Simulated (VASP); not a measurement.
# SnAs (Fm-3m) in VASP: further runs

The runs below take SnAs through relaxation of cell and atoms, with PBEsol.

All numbers are computed with VASP 6.6.1; they aren't measurements. Logs are shortened: lines on timing, memory, paths and dates and some standing lists are left out, and cuts for length are marked.

### 1 The structure

The structure is cubic, space group Fm-3m (No. 225). Conventional cell: a = 5.681 Å, b = 5.681 Å, c = 5.681 Å, α = 90.00°, β = 90.00°, γ = 90.00°. Around Sn (site symmetry m-3m) lie 6 As at 2.84 Å. Around As (site symmetry m-3m) lie 6 Sn at 2.84 Å.

### 2 Relaxation of cell and atoms, PBEsol

Input file INCAR:

```
ALGO = Normal
EDIFF = 1E-7
EDIFFG = -0.002
ENCUT = 520
GGA = PS
IBRION = 2
ISIF = 3
ISMEAR = 0
KPAR = 4
LASPH = True
LCHARG = False
LREAL = False
LWAVE = False
NELM = 100
NSW = 80
PREC = Accurate
SIGMA = 0.02
```

Input file KPOINTS:

```
k-points
0
Gamma
  10 10 10
```

Input file POSCAR:

```
SnAs
1.0
    0.0000000000      2.8405000000      2.8405000000
    2.8405000000      0.0000000000      2.8405000000
    2.8405000000      2.8405000000      0.0000000000
Sn As
1 1
Direct
    0.0000000000      0.0000000000      0.0000000000
    0.5000000000      0.5000000000      0.5000000000
```

Potentials or basis: VASP PAW PBE potentials, release 64 (Sn_d, As).

Started as:

```sh
> cat potpaw_PBE.64/Sn_d/POTCAR potpaw_PBE.64/As/POTCAR > POTCAR
> mpirun -np 4 vasp_std > vasp.out
```

OUTCAR:

```text
EDIFF = 1E-7
   EDIFFG = -0.002
   ENCUT = 520
   GGA = PS
   IBRION = 2
   ISIF = 3
   ISMEAR = 0
   LASPH = True
   LREAL = False
   NELM = 100
   NSW = 80
   PREC = Accurate

 ion  position               nearest neighbor table
   1  0.000  0.000  0.000-   2 2.84   2 2.84   2 2.84   2 2.84   2 2.84   2 2.84
   2  0.500  0.500  0.500-   1 2.84   1 2.84   1 2.84   1 2.84   1 2.84   1 2.84

  LATTYP: Found a face centered cubic cell.
 ALAT       =     5.6810000000

  Lattice vectors:

 A1 = (   0.0000000000,   2.8405000000,   2.8405000000)
 A2 = (   2.8405000000,   0.0000000000,   2.8405000000)
 A3 = (   2.8405000000,   2.8405000000,   0.0000000000)

Analysis of symmetry for initial positions (statically):
=====================================================================
 Subroutine PRICEL returns:
 Original cell was already a primitive cell.

 Routine SETGRP: Setting up the symmetry group for a
 face centered cubic supercell.

 Subroutine GETGRP returns: Found 48 space group operations
 (whereof 48 operations were pure point group operations)
 out of a pool of 48 trial point group operations.

The static configuration has the point symmetry O_h .

Analysis of symmetry for dynamics (positions and initial velocities):
=====================================================================
 Subroutine PRICEL returns:
 Original cell was already a primitive cell.

 Routine SETGRP: Setting up the symmetry group for a
 face centered cubic supercell.

 Subroutine GETGRP returns: Found 48 space group operations
 (whereof 48 operations were pure point group operations)
 out of a pool of 48 trial point group operations.

The dynamic configuration has the point symmetry O_h .

 Subroutine INISYM returns: Found 48 space group operations
 (whereof 48 operations are pure point group operations),
 and found     1 'primitive' translations

----------------------------------------------------------------------------------------

                                     Primitive cell

  volume of cell :      45.8368

  direct lattice vectors                    reciprocal lattice vectors
     0.000000000  2.840500000  2.840500000    -0.176025348  0.176025348  0.176025348
     2.840500000  0.000000000  2.840500000     0.176025348 -0.176025348  0.176025348
     2.840500000  2.840500000  0.000000000     0.176025348  0.176025348 -0.176025348

  length of vectors
     4.017073624  4.017073624  4.017073624     0.304884846  0.304884846  0.304884846

  position of ions in fractional coordinates (direct lattice)
     0.000000000  0.000000000  0.000000000
     0.500000000  0.500000000  0.500000000

  ion indices of the primitive-cell ions
   primitive index   ion index
                 1           1
                 2           2

----------------------------------------------------------------------------------------

 KPOINTS: k-points

Automatic generation of k-mesh.
 Grid dimensions read from file:
 generate k-points for:   10   10   10

 Generating k-lattice:

  Cartesian coordinates                     Fractional coordinates (reciprocal lattice)
    -0.017602535  0.017602535  0.017602535     0.100000000  0.000000000  0.000000000
     0.017602535 -0.017602535  0.017602535     0.000000000  0.100000000  0.000000000
     0.017602535  0.017602535 -0.017602535     0.000000000  0.000000000  0.100000000

  Length of vectors
     0.030488485  0.030488485  0.030488485

  Shift w.r.t. Gamma in fractional coordinates (k-lattice)
     0.000000000  0.000000000  0.000000000

 Subroutine IBZKPT returns following result:
 ===========================================

 Found     47 irreducible k-points:

 Following reciprocal coordinates:
            Coordinates               Weight
  0.000000  0.000000  0.000000      1.000000
  0.100000  0.000000  0.000000      8.000000
  0.200000  0.000000  0.000000      8.000000
  0.300000  0.000000  0.000000      8.000000
  0.400000  0.000000  0.000000      8.000000
  0.500000  0.000000  0.000000      4.000000
[... 16 lines left out ...]
  0.300000  0.300000  0.000000      6.000000
  0.400000  0.300000  0.000000     24.000000
 [... further k-points ...]
   k-points           NKPTS =     47   k-points in BZ     NKDIM =     47   number of bands    NBANDS=     13
   number of dos      NEDOS =    301   number of ions     NIONS =      2
   total plane-waves  NPLWV =  27000
   dimension x,y,z NGX =    30 NGY =   30 NGZ =   30
   dimension x,y,z NGXF=    60 NGYF=   60 NGZF=   60
   ions per type =               1   1
   NGX,Y,Z   is equivalent  to a cutoff of  12.42, 12.42, 12.42 a.u.
   NGXF,Y,Z  is equivalent  to a cutoff of  24.83, 24.83, 24.83 a.u.
 SYSTEM =  unknown system
   PREC   = accura    normal or accurate (medium, high low for compatibility)
   ISTART =      0    job   : 0-new  1-cont  2-samecut
   ICHARG =      2    charge: 1-file 2-atom 10-const
   ISPIN  =      1    spin polarized calculation?
   LNONCOLLINEAR =      F non collinear calculations
   LSORBIT =      F    spin-orbit coupling
   LASPH  =      T    aspherical Exc in radial PAW
   ENCUT  =  520.0 eV  38.22 Ry    6.18 a.u.   7.47  7.47  7.47*2*pi/ulx,y,z
   NELM   =    100;   NELMIN=  2; NELMDL= -5     # of ELM steps
   EDIFF  = 0.1E-06   stopping-criterion for ELM
   LREAL  =      F    real-space projection
   EDIFFG = -.2E-02   stopping-criterion for IOM
   NSW    =     80    number of steps for IOM
   IBRION =      2    ionic relax: 0-MD 1-quasi-New 2-CG
   NFREE  =      1    steps in history (QN), initial steepest desc. (CG)
   ISIF   =      3    stress and relaxation
   ISYM   =      2    0-nonsym 1-usesym 2-fastsym
   POTIM  = 0.5000    time-step for ionic-motion
   TEBEG  =    0.0;   TEEND  =   0.0 temperature during run
   PSTRESS=    0.0 pullay stress
   NELECT =      19.0000    total number of electrons
   NUPDOWN=      -1.0000    fix difference up-down
   EMIN   =  10.00;   EMAX   =-10.00  energy-range for DOS
   EFERMI =   0.00;   METHOD = LEGACY
   ISMEAR =     0;   SIGMA  =   0.02  broadening in eV -4-tet -1-fermi 0-gaus
   EFERMI_NEDOS =   21; number of points for ismear=-14 and -15
   IALGO  =     38    algorithm
   IMIX   =      4    mixing-type and parameters
     AMIX     =   0.40;   BMIX     =  1.00
     AMIX_MAG =   1.60;   BMIX_MAG =  1.00
  volume/ion in A,a.u.               =      22.92       154.66
  Fermi-wavevector in a.u.,A,eV,Ry     =   1.220641  2.306677 20.272193  1.489964
  Thomas-Fermi vector in A             =   2.355851
   LORBIT       =      0    0 simple, 1 ext, 2 COOP (PROOUT), +10 PAW based schemes
   GGA     = PS    functional components
   LHFCALC =     F    Hartree Fock is set to
   AEXX    =    0.0000 exact exchange contribution
   IVDW    =     0    specifies the selected vdW correction
   LEPSILON=     F    determine dielectric tensor
   LRPA    =     F    only Hartree local field effects (RPA)
 conjugate gradient relaxation of ions
 non-spin polarized calculation
 Gauss-broadening in eV      SIGMA  =   0.02
  energy-cutoff  :      520.00
  volume of cell :       45.84
 maximum number of plane-waves:      1258
 NGX is ok and might be reduce to    30
   NGX = 15   NGY = 15   NGZ = 15

--------------------------------------- Ionic step        1  -------------------------------------------

 number of electron      18.9999997 magnetization

 Free energy of the ion-electron system (eV)
  ---------------------------------------------------
  ext. energy  EPLUGINS =         0.00000000
  ---------------------------------------------------
  free energy    TOTEN  =        -9.52796322 eV

  energy without entropy =       -9.52741918  energy(sigma->0) =       -9.52769120

------------------------ aborting loop because EDIFF is reached ----------------------------------------

  FORCE on cell =-STRESS in cart. coord.  units (eV):
  Direction    XX          YY          ZZ          XY          YZ          ZX
  --------------------------------------------------------------------------------------
  -------------------------------------------------------------------------------------
  Total        0.4166861      0.4166861      0.4166861      0.0000000     -0.0000000      0.0000000
  in kB       14.5648231     14.5648231     14.5648231      0.0000000     -0.0000000      0.0000000
  external PRESSURE =      14.5648231 kB  Pullay stress =       0.0000000 kB
[... 89 lines left out ...]
  FREE ENERGIE OF THE ION-ELECTRON SYSTEM (eV)
  ---------------------------------------------------
  free  energy   TOTEN  =        -9.5319011217 eV

  energy  without entropy=       -9.5313648312  energy(sigma->0) =       -9.53163298

[... ionic steps 4 to 13 ...]

--------------------------------------- Ionic step       14  -------------------------------------------

 number of electron      18.9999990 magnetization

------------------------ aborting loop because EDIFF is reached ----------------------------------------
[... 67 lines left out ...]
--------------------------------------- Ionic step       16  -------------------------------------------

 number of electron      18.9999990 magnetization

 Free energy of the ion-electron system (eV)
  ---------------------------------------------------
  ext. energy  EPLUGINS =         0.00000000
  ---------------------------------------------------
  free energy    TOTEN  =        -9.53190088 eV

  energy without entropy =       -9.53136452  energy(sigma->0) =       -9.53163270

 E-fermi :   7.0837     XC(G=0): -10.4785

 val. band max:        7.0484999198   @ k =  -0.3000   0.5000   0.2000
 cond. band min:       7.0865891310   @ k =   0.4000   0.2000   0.1000
 fundamental gap:      0.0380892113
 Fermi energy:         7.0836715576

 k-point     1 :       0.0000    0.0000    0.0000
  band No.  band energies     occupation
      1     -14.5109      2.00000
      2     -14.5109      2.00000
      3     -14.5001      2.00000
      4     -14.5001      2.00000
      5     -14.5001      2.00000
      6      -6.2548      2.00000
      7       4.3052      2.00000
      8       5.8719      2.00000
      9       5.8719      2.00000
     10       5.8719      2.00000
     11      12.4362      0.00000
     12      12.4362      0.00000
     13      12.4362      0.00000
[... 354 lines left out ...]
  band No.  band energies     occupation
      1     -14.5476      2.00000
      2     -14.5088      2.00000
      3     -14.5018      2.00000
      4     -14.4747      2.00000
      5     -14.4734      2.00000
      6      -4.3824      2.00000
      7       0.7299      2.00000
      8       3.3486      2.00000
      9       4.0999      2.00000
     10       4.4984      2.00000
     11      10.3294      0.00000
     12      12.9471      0.00000
     13      13.1104      0.00000

 [... further k-points ...]

------------------------ aborting loop because EDIFF is reached ----------------------------------------

  FORCE on cell =-STRESS in cart. coord.  units (eV):
  Direction    XX          YY          ZZ          XY          YZ          ZX
  --------------------------------------------------------------------------------------
  -------------------------------------------------------------------------------------
  Total        0.0015898      0.0015898      0.0015898      0.0000000      0.0000000     -0.0000000
  in kB        0.0545331      0.0545331      0.0545331      0.0000000      0.0000000     -0.0000000
  external PRESSURE =       0.0545331 kB  Pullay stress =       0.0000000 kB
[... 17 lines left out ...]
  FREE ENERGIE OF THE ION-ELECTRON SYSTEM (eV)
  ---------------------------------------------------
  free  energy   TOTEN  =        -9.5319008797 eV

  energy  without entropy=       -9.5313645165  energy(sigma->0) =       -9.53163270

 reached required accuracy - stopping structural energy minimisation
```

It took 52 s on 4 MPI ranks of Intel Xeon Platinum 8488C (Sapphire Rapids), shared host; peak memory 0.18 GiB.

Results:

```yaml
Free_energy: -9.5319 eV
Relaxed_volume: 23.35 Å³/atom
Relaxed_cell: a = 4.042 Å, b = 4.042 Å, c = 4.042 Å, α = 60.00°, β = 60.00°, γ = 60.00°
Space_group_after_relaxing_to_0.05_Å: Fm-3m (No. 225)
Energy_gained_by_relaxing: 2.0 meV/atom
Ionic_steps: 16
Pressure_after_relaxing: 0.0 GPa
Band_gap_on_the_k_mesh: none (metal or under the smearing width)
```

The path:
```csv
step,energy change (eV),largest force (eV/Å),pressure (GPa),volume (Å³)
1,0.0000,0.0000,1.46,45.84
2,-0.0026,0.0000,-0.78,47.23
3,-0.0039,0.0000,-0.02,46.71
4,-0.0039,0.0000,0.03,46.70
5,-0.0039,0.0000,0.03,46.70
6,-0.0039,0.0000,0.04,46.70
7,-0.0039,0.0000,0.02,46.70
8,-0.0039,0.0000,0.02,46.70
9,-0.0039,0.0000,0.02,46.70
10,-0.0039,0.0000,0.03,46.70
11,-0.0039,0.0000,0.03,46.70
12,-0.0039,0.0000,0.03,46.70
13,-0.0039,0.0000,0.03,46.70
14,-0.0039,0.0000,0.03,46.70
15,-0.0039,0.0000,0.01,46.70
16,-0.0039,0.0000,0.01,46.71
```

Final structure:
```
Sn As
1.0
     0.00000    2.85841    2.85841
     2.85841    0.00000    2.85841
     2.85841    2.85841    0.00000
Sn As
1 1
Direct
  0.00000 0.00000 0.00000
  0.50000 0.50000 0.50000
```

Caveat: the PAW data sets were made with another functional, which shifts forces and pressure a little.

### 3 Relaxation of cell and atoms, PBEsol

This run uses another cell than the first one, of 23.35 Å³/atom, 1.019 times its volume.

INCAR is that of step 2.

KPOINTS is that of step 2.

Input file POSCAR:

```
SnAs                                    
1.0
   -0.0000000000      2.8584088354      2.8584088354
    2.8584088354      0.0000000000      2.8584088354
    2.8584088354      2.8584088354      0.0000000000
  Sn              As            
     1     1
Direct
     0.0000000000000000    0.0000000000000000    0.0000000000000000
     0.5000000000000000    0.5000000000000000    0.5000000000000000
```

Potentials or basis: VASP PAW PBE potentials, release 64 (Sn_d, As).

Started as:

```sh
> cat potpaw_PBE.64/Sn_d/POTCAR potpaw_PBE.64/As/POTCAR > POTCAR
> mpirun -np 4 vasp_std > vasp.out
```

OUTCAR:

```text
EDIFF = 1E-7
   EDIFFG = -0.002
   ENCUT = 520
   GGA = PS
   IBRION = 2
   ISIF = 3
   ISMEAR = 0
   LASPH = True
   LREAL = False
   NELM = 100
   NSW = 80
   PREC = Accurate

 ion  position               nearest neighbor table
   1  0.000  0.000  0.000-   2 2.86   2 2.86   2 2.86   2 2.86   2 2.86   2 2.86
   2  0.500  0.500  0.500-   1 2.86   1 2.86   1 2.86   1 2.86   1 2.86   1 2.86

  LATTYP: Found a face centered cubic cell.
 ALAT       =     5.7168176708

  Lattice vectors:

 A1 = (   0.0000000000,   2.8584088354,   2.8584088354)
 A2 = (   2.8584088354,   0.0000000000,   2.8584088354)
 A3 = (   2.8584088354,   2.8584088354,   0.0000000000)

Analysis of symmetry for initial positions (statically):
=====================================================================
 Subroutine PRICEL returns:
 Original cell was already a primitive cell.

 Routine SETGRP: Setting up the symmetry group for a
 face centered cubic supercell.

 Subroutine GETGRP returns: Found 48 space group operations
 (whereof 48 operations were pure point group operations)
 out of a pool of 48 trial point group operations.

The static configuration has the point symmetry O_h .

Analysis of symmetry for dynamics (positions and initial velocities):
=====================================================================
 Subroutine PRICEL returns:
 Original cell was already a primitive cell.

 Routine SETGRP: Setting up the symmetry group for a
 face centered cubic supercell.

 Subroutine GETGRP returns: Found 48 space group operations
 (whereof 48 operations were pure point group operations)
 out of a pool of 48 trial point group operations.

The dynamic configuration has the point symmetry O_h .

 Subroutine INISYM returns: Found 48 space group operations
 (whereof 48 operations are pure point group operations),
 and found     1 'primitive' translations

----------------------------------------------------------------------------------------

                                     Primitive cell

  volume of cell :      46.7093
[... 122 lines left out ...]
 Gauss-broadening in eV      SIGMA  =   0.02
  energy-cutoff  :      520.00
  volume of cell :       46.71
 maximum number of plane-waves:      1295
   NGX = 15   NGY = 15   NGZ = 15

 number of electron      18.9999990 magnetization

 Free energy of the ion-electron system (eV)
  ---------------------------------------------------
  ext. energy  EPLUGINS =         0.00000000
  ---------------------------------------------------
  free energy    TOTEN  =        -9.53213120 eV

  energy without entropy =       -9.53159485  energy(sigma->0) =       -9.53186303

 E-fermi :   7.0836     XC(G=0): -10.4785

 val. band max:        7.0484628561   @ k =  -0.3000   0.5000   0.2000
 cond. band min:       7.0865642750   @ k =   0.4000   0.2000   0.1000
 fundamental gap:      0.0381014190
 Fermi energy:         7.0836465619

 k-point     1 :       0.0000    0.0000    0.0000
  band No.  band energies     occupation
      1     -14.5106      2.00000
      2     -14.5106      2.00000
      3     -14.4998      2.00000
      4     -14.4998      2.00000
      5     -14.4998      2.00000
      6      -6.2549      2.00000
      7       4.3052      2.00000
      8       5.8719      2.00000
      9       5.8719      2.00000
     10       5.8719      2.00000
     11      12.4362      0.00000
     12      12.4362      0.00000
     13      12.4362      0.00000
[... 354 lines left out ...]
  band No.  band energies     occupation
      1     -14.5473      2.00000
      2     -14.5085      2.00000
      3     -14.5015      2.00000
      4     -14.4744      2.00000
      5     -14.4731      2.00000
      6      -4.3824      2.00000
      7       0.7298      2.00000
      8       3.3486      2.00000
      9       4.0999      2.00000
     10       4.4984      2.00000
     11      10.3294      0.00000
     12      12.9471      0.00000
     13      13.1103      0.00000

 [... further k-points ...]

------------------------ aborting loop because EDIFF is reached ----------------------------------------

  FORCE on cell =-STRESS in cart. coord.  units (eV):
  Direction    XX          YY          ZZ          XY          YZ          ZX
  --------------------------------------------------------------------------------------
  -------------------------------------------------------------------------------------
  Total       -0.0002352     -0.0002352     -0.0002352     -0.0000000      0.0000000     -0.0000000
  in kB       -0.0080678     -0.0080678     -0.0080678     -0.0000000      0.0000000     -0.0000000
  external PRESSURE =      -0.0080678 kB  Pullay stress =       0.0000000 kB

 VOLUME and BASIS-vectors are now :
 -----------------------------------------------------------------------------
  energy-cutoff  :      520.00
  volume of cell :       46.71
      direct lattice vectors                 reciprocal lattice vectors
     0.000000000  2.858408835  2.858408835    -0.174922493  0.174922493  0.174922493
     2.858408835  0.000000000  2.858408835     0.174922493 -0.174922493  0.174922493
     2.858408835  2.858408835  0.000000000     0.174922493  0.174922493 -0.174922493

 POSITION                                       TOTAL-FORCE (eV/Angst)
 -----------------------------------------------------------------------------------
      0.00000      0.00000      0.00000         0.000000     -0.000000      0.000000
      2.85841      2.85841      2.85841        -0.000000      0.000000     -0.000000
 -----------------------------------------------------------------------------------
    total drift:                               -0.000000      0.000000      0.000000

  FREE ENERGIE OF THE ION-ELECTRON SYSTEM (eV)
  ---------------------------------------------------
  free  energy   TOTEN  =        -9.5321311996 eV

  energy  without entropy=       -9.5315948504  energy(sigma->0) =       -9.53186303

 reached required accuracy - stopping structural energy minimisation
```

It took 10 s on 4 MPI ranks of Intel Xeon Platinum 8488C (Sapphire Rapids), shared host; peak memory 0.17 GiB.

Results:

| Quantity | Value |
| --- | --- |
| Free energy | -9.5321 eV |
| Pressure after relaxing | 0.0 GPa |
| Band gap on the k mesh | none (metal or under the smearing width) |

Final structure:
```
Sn As
1.0
     0.00000    2.85841    2.85841
     2.85841    0.00000    2.85841
     2.85841    2.85841    0.00000
Sn As
1 1
Direct
  0.00000 0.00000 0.00000
  0.50000 0.50000 0.50000
```

Caveat: the relaxation stopped at its first step, so nothing moved; the PAW data sets were made with another functional, which shifts forces and pressure a little.
